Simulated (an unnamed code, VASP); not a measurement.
# CoSi in two plane-wave programs

Aim: how closely do two programs agree when they are given the same cell, functional and k mesh?

Program: the unnamed code. Level of theory: plane waves, with VASP 6.6.1 beside it; single point at PBE. Results are calculated unless marked as measured.

The database entry behind the starting cell differs from later determinations by our own check (0.1 to 0.3 % short, probably kX units), so it need not match the best structure at ambient conditions.

## 1. Set-up

The structure is cubic, space group P2_13 (No. 198). Conventional cell: a = 4.438 Å, b = 4.438 Å, c = 4.438 Å, α = 90.00°, β = 90.00°, γ = 90.00°. Nearest to Co lie 7 Si at 2.28 to 2.47 Å. Si has 7 Co at 2.28 to 2.47 Å nearest. Farther neighbours are not listed.

As a file:

```cif
data_structure
_symmetry_space_group_name_H-M 'P 1'
_symmetry_Int_Tables_number 1
_cell_length_a 4.4380
_cell_length_b 4.4380
_cell_length_c 4.4380
_cell_angle_alpha 90.000
_cell_angle_beta 90.000
_cell_angle_gamma 90.000
_cell_volume 87.41
loop_
_atom_site_label
_atom_site_type_symbol
_atom_site_fract_x
_atom_site_fract_y
_atom_site_fract_z
_atom_site_occupancy
Co1 Co 0.86000 0.64000 0.36000 1
Co2 Co 0.64000 0.36000 0.86000 1
Co3 Co 0.36000 0.86000 0.64000 1
Co4 Co 0.14000 0.14000 0.14000 1
Si5 Si 0.15700 0.34300 0.65700 1
Si6 Si 0.34300 0.65700 0.15700 1
Si7 Si 0.65700 0.15700 0.34300 1
Si8 Si 0.84300 0.84300 0.84300 1
```

## 2. VASP: single point, PBE

A single point gives forces, pressure and levels at one fixed geometry, so differences don't come from the geometry; what else differs is listed under the comparison.

Lines of VASP's logs that name or quote its potential files are left out.

Input file INCAR:

```
SYSTEM = CoSi
PREC = Accurate
ENCUT = 400
EDIFF = 1E-06
NELM = 100
ISMEAR = -1
SIGMA = 0.05
LREAL = .FALSE.
ALGO = Normal
GGA = PE
NBANDS = 38
ISPIN = 2
MAGMOM = 2 2 2 2 0 0 0 0
LMAXMIX = 4
LORBIT = 11
LWAVE = .FALSE.
LCHARG = .TRUE.
ISIF = 2
LELF = .TRUE.
LVHAR = .TRUE.
```

Input file POSCAR:

```
CoSi
1.0
    4.4380000000      0.0000000000      0.0000000000
    0.0000000000      4.4380000000      0.0000000000
    0.0000000000      0.0000000000      4.4380000000
Co Si
4 4
Direct
    0.8600000000      0.6400000000      0.3600000000
    0.6400000000      0.3600000000      0.8600000000
    0.3600000000      0.8600000000      0.6400000000
    0.1400000000      0.1400000000      0.1400000000
    0.1570000000      0.3430000000      0.6570000000
    0.3430000000      0.6570000000      0.1570000000
    0.6570000000      0.1570000000      0.3430000000
    0.8430000000      0.8430000000      0.8430000000
```

Input file KPOINTS:

```
Automatic mesh
0
Gamma
6 6 6
0 0 0
```

Potentials, in the order of the species: Co and Si (PBE family, release 64).

Launch:

```console
$ mpirun -np 4 vasp_std
```

Numbers of over 12 decimals in the logs are rounded to 6 here.

Log:

```text
[banner, memory and clock lines left out]
running    4 mpi-ranks, on    1 nodes
 distrk:  each k-point on    4 cores,    1 groups
 distr:  one band on    1 cores,    4 groups

 POSCAR found type information on POSCAR CoSi
 POSCAR found :  2 types and       8 ions
 LDA part: xc-table for (Slater+PW92), standard interpolation
|                                                                             |
|           W    W    AA    RRRRR   N    N  II  N    N   GGGG   !!!           |
|           W    W   A  A   R    R  NN   N  II  NN   N  G    G  !!!           |
|           W    W  A    A  R    R  N N  N  II  N N  N  G       !!!           |
|           W WW W  AAAAAA  RRRRR   N  N N  II  N  N N  G  GGG   !            |
|           WW  WW  A    A  R   R   N   NN  II  N   NN  G    G                |
|           W    W  A    A  R    R  N    N  II  N    N   GGGG   !!!           |
|                                                                             |
|     The number of bands has been changed from the values supplied in        |
|     The orbitals not found in the WAVECAR file will be initialized with     |
|     random numbers, which is usually adequate. For correlated               |
|     calculations, however, you should redo the groundstate calculation.     |
|     I found NBANDS = 38. Now, NBANDS = 40.                                  |
|                                                                             |

 POSCAR, INCAR and KPOINTS ok, starting setup
 FFT: planning ... GRIDC
 FFT: planning ... GRID_SOFT
 FFT: planning ... GRID
 WAVECAR not read
 entering main loop
       N       E                     dE             d eps       ncg     rms          rms(c)
DAV:   1     0.309367526062E+03    0.30937E+03   -0.18296E+04  3840   0.123E+03
DAV:   2    -0.352092022443E+02   -0.34458E+03   -0.32265E+03  3880   0.300E+02
DAV:   3    -0.585513155413E+02   -0.23342E+02   -0.22162E+02  4512   0.940E+01
DAV:   4    -0.592690419589E+02   -0.71773E+00   -0.71456E+00  4608   0.156E+01
DAV:   5    -0.592962993912E+02   -0.27257E-01   -0.27251E-01  4960   0.283E+00    0.300E+01
DAV:   6    -0.673095409467E+02   -0.80132E+01   -0.79632E+01  4608   0.123E+02    0.300E+01
DAV:   7    -0.545679123052E+02    0.12742E+02   -0.40235E+01  4424   0.912E+01    0.746E+00
DAV:   8    -0.548095679890E+02   -0.24166E+00   -0.32023E+00  4456   0.873E+00    0.307E+00
DAV:   9    -0.547337124470E+02    0.75856E-01   -0.20298E-01  4992   0.529E+00    0.141E+00
DAV:  10    -0.547335385994E+02    0.17385E-03   -0.15873E-02  5136   0.894E-01    0.595E-01
DAV:  11    -0.547302507034E+02    0.32879E-02   -0.23911E-03  5064   0.407E-01    0.256E-01
DAV:  12    -0.547304105109E+02   -0.15981E-03   -0.68555E-04  4712   0.252E-01    0.126E-01
DAV:  13    -0.547304139063E+02   -0.33954E-05   -0.62948E-05  5952   0.636E-02    0.552E-02
DAV:  14    -0.547304158320E+02   -0.19257E-05   -0.17872E-05  4528   0.390E-02    0.220E-02
DAV:  15    -0.547304146996E+02    0.11324E-05   -0.12511E-06  2336   0.905E-03    0.804E-03
DAV:  16    -0.547304142223E+02    0.47737E-06   -0.73190E-07  2088   0.578E-03
   1 F= -.54730414E+02 E0= -.54723076E+02  d E =-.146769E-01  mag=    -0.0000
```

Hardware: 4 MPI ranks of AMD EPYC 7R43 (Zen 3), shared host.

From OUTCAR (step 2):

```text
ion  position               nearest neighbor table
   1  0.860  0.640  0.360-   5 2.28   6 2.33   7 2.33   8 2.33   7 2.47   8 2.47   6 2.47   2 2.72
                             2 2.72   4 2.72   4 2.72   3 2.72   3 2.72
   2  0.640  0.360  0.860-   6 2.28   5 2.33   7 2.33   8 2.33   5 2.47   7 2.47   8 2.47   1 2.72
                             1 2.72   3 2.72   3 2.72   4 2.72   4 2.72
   3  0.360  0.860  0.640-   7 2.28   6 2.33   5 2.33   8 2.33   6 2.47   5 2.47   8 2.47   4 2.72
                             2 2.72   2 2.72   4 2.72   1 2.72   1 2.72
   4  0.140  0.140  0.140-   8 2.28   6 2.33   7 2.33   5 2.33   6 2.47   5 2.47   7 2.47   1 2.72
                             3 2.72   3 2.72   1 2.72   2 2.72   2 2.72
   5  0.157  0.343  0.657-   1 2.28   2 2.33   3 2.33   4 2.33   3 2.47   4 2.47   2 2.47   8 2.75
                             6 2.75   6 2.75   8 2.75   7 2.75   7 2.75
   6  0.343  0.657  0.157-   2 2.28   1 2.33   3 2.33   4 2.33   1 2.47   3 2.47   4 2.47   8 2.75
                             5 2.75   5 2.75   7 2.75   7 2.75   8 2.75
   7  0.657  0.157  0.343-   3 2.28   2 2.33   1 2.33   4 2.33   2 2.47   1 2.47   4 2.47   8 2.75
                             8 2.75   5 2.75   6 2.75   6 2.75   5 2.75
   8  0.843  0.843  0.843-   4 2.28   2 2.33   3 2.33   1 2.33   2 2.47   1 2.47   3 2.47   5 2.75
                             6 2.75   7 2.75   7 2.75   5 2.75   6 2.75

  LATTYP: Found a simple cubic cell.
 ALAT       =     4.4380000000

 Subroutine GETGRP returns: Found 12 space group operations
 (whereof  3 operations were pure point group operations)

The static configuration has the point symmetry C_3 .
 The point group associated with its full space group is T   .

 Found     24 irreducible k-points:

   k-points           NKPTS =     24   k-points in BZ     NKDIM =     24   number of bands    NBANDS=     40

   dimension x,y,z NGX =    30 NGY =   30 NGZ =   30
   dimension x,y,z NGXF=    60 NGYF=   60 NGZF=   60

   ENCUT  =  400.0 eV  29.40 Ry    5.42 a.u.   7.24  7.24  7.24*2*pi/ulx,y,z

   NELECT =      52.0000    total number of electrons

 k-points in reciprocal lattice and weights: Automatic mesh
   0.00000000  0.00000000  0.00000000       0.005
   0.16666667  0.00000000  0.00000000       0.028
   0.33333333  0.00000000  0.00000000       0.028
   0.50000000  0.00000000  0.00000000       0.014
   0.16666667  0.16666667  0.00000000       0.056
   0.33333333  0.16666667  0.00000000       0.056
  -0.16666667  0.33333333  0.00000000       0.056
   0.50000000  0.16666667  0.00000000       0.028
  -0.16666667  0.50000000  0.00000000       0.028
[...]
0.50000000  0.50000000  0.33333333       0.028
   0.50000000  0.50000000  0.50000000       0.005

 average (electrostatic) potential at core
       1 -76.3969       2 -76.3969       3 -76.3969       4 -76.3969       5 -77.7179
       6 -77.7179       7 -77.7179       8 -77.7179

 E-fermi :  12.0895

 spin component 1
 k-point     1 :       0.0000    0.0000    0.0000
  band No.  band energies     occupation
    ...
     23      11.2867      1.00000
     24      11.2867      1.00000
     25      12.0411      0.72462
     26      12.0411      0.72462
     27      12.0411      0.72462
     28      14.5139      0.00000
     29      14.5139      0.00000
     30      14.5139      0.00000
     31      14.9751      0.00000
     32      14.9751      0.00000
    ...

 k-point     2 :       0.1667    0.0000    0.0000
  band No.  band energies     occupation
    ...
     22      11.2369      1.00000
     23      11.2878      1.00000
     24      11.3668      1.00000
     25      11.8054      0.99661
     26      11.9647      0.92388
     27      12.4801      0.00040
     28      13.8798      0.00000
     29      14.0092      0.00000
     30      14.2968      0.00000
     31      14.4624      0.00000
    ...

 k-point     3 :       0.3333    0.0000    0.0000
  band No.  band energies     occupation
    ...
     22      11.1235      1.00000
     23      11.3144      1.00000
     24      11.3949      1.00000
     25      11.6619      0.99981
     26      11.7626      0.99855
     27      12.9150      0.00000
     28      13.4232      0.00000
     29      13.5510      0.00000
     30      13.7363      0.00000
     31      14.9183      0.00000
    ...

 k-point     4 :       0.5000    0.0000    0.0000
  band No.  band energies     occupation
    ...
     22      11.0180      1.00000
     23      11.3862      1.00000
     24      11.3862      1.00000
     25      11.5835      0.99996
     26      11.5835      0.99996
     27      13.0416      0.00000
     28      13.0416      0.00000
     29      13.5076      0.00000
     30      13.5076      0.00000
     31      16.3484      0.00000
    ...

 k-point     5 :       0.1667    0.1667    0.0000
  band No.  band energies     occupation
    ...
     22      11.1250      1.00000
     23      11.2514      1.00000
     24      11.3873      1.00000
     25      11.7110      0.99948
     26      11.9927      0.87378
     27      12.5675      0.00007
     28      13.7427      0.00000
     29      13.8394      0.00000
     30      14.2887      0.00000
     31      14.5374      0.00000
    ...

 k-point     6 :       0.3333    0.1667    0.0000
  band No.  band energies     occupation
    ...
     22      10.9851      1.00000
     23      11.2275      1.00000
     24      11.3816      1.00000
     25      11.5590      0.99998
     26      11.8086      0.99638
     27      12.9199      0.00000
     28      13.5689      0.00000
     29      13.7119      0.00000
     30      14.2027      0.00000
     31      14.6701      0.00000
    ...

  Total       -0.3403742     -0.3403742     -0.3403742      0.0000000      0.0000000      0.0000000
  in kB       -6.2388606     -6.2388606     -6.2388606      0.0000000      0.0000000      0.0000000
  external PRESSURE =      -6.2388606 kB  Pullay stress =       0.0000000 kB

  energy-cutoff  :      400.00
  volume of cell :       87.41
      direct lattice vectors                 reciprocal lattice vectors
     4.438000000  0.000000000  0.000000000     0.225326724  0.000000000  0.000000000
     0.000000000  4.438000000  0.000000000     0.000000000  0.225326724  0.000000000
     0.000000000  0.000000000  4.438000000     0.000000000  0.000000000  0.225326724

 POSITION                                       TOTAL-FORCE (eV/Angst)
 -----------------------------------------------------------------------------------
      3.81668      2.84032      1.59768        -0.156245      0.156245     -0.156245
      2.84032      1.59768      3.81668         0.156245     -0.156245     -0.156245
      1.59768      3.81668      2.84032        -0.156245     -0.156245      0.156245
      0.62132      0.62132      0.62132         0.156245      0.156245      0.156245
      0.69677      1.52223      2.91577         0.020602     -0.020602      0.020602
      1.52223      2.91577      0.69677        -0.020602      0.020602      0.020602
      2.91577      0.69677      1.52223         0.020602      0.020602     -0.020602
      3.74123      3.74123      3.74123        -0.020602     -0.020602     -0.020602
 -----------------------------------------------------------------------------------
    total drift:                                0.000000     -0.000000      0.000000

  FREE ENERGIE OF THE ION-ELECTRON SYSTEM (eV)
  ---------------------------------------------------
  free  energy   TOTEN  =       -54.7304142223 eV

  energy  without entropy=      -54.7157373139  energy(sigma->0) =      -54.72307577

 total charge
# of ion       s       p       d       tot
------------------------------------------
    1        0.434   0.616   7.561   8.611
    2        0.434   0.616   7.561   8.611
    3        0.434   0.616   7.561   8.611
    4        0.434   0.616   7.561   8.611
    5        0.728   0.881   0.000   1.609
    6        0.728   0.881   0.000   1.609
    7        0.728   0.881   0.000   1.609
    8        0.728   0.881   0.000   1.609
--------------------------------------------------
tot          4.648   5.988  30.245  40.880

 magnetization (x)
# of ion       s       p       d       tot
------------------------------------------
    1        0.000   0.000  -0.000  -0.000
    2        0.000   0.000  -0.000  -0.000
    3        0.000   0.000  -0.000  -0.000
    4        0.000   0.000  -0.000  -0.000
    5       -0.000   0.000   0.000   0.000
    6       -0.000   0.000   0.000   0.000
    7       -0.000   0.000   0.000   0.000
    8       -0.000   0.000   0.000   0.000
--------------------------------------------------
tot          0.000   0.000  -0.000  -0.000

[... 6 further parts left out ...]
```

The run ends at a pressure of -0.62 GPa, with forces up to 0.27 eV/Å.

(Part 1 of 2 ends here.)

[Lines on the potential files, build, host, timing and source positions are cut from VASP's logs without a mark.]

[Logs are printed without paths, hosts, clocks, repeated set-up lines and the standing remarks that a program may print on its own settings, such as how far it seeks lower states.]

[Hosts, paths, dates, database ids (printed as entryN), source tags and the programs' standing remarks are cut or masked in the printed files.]
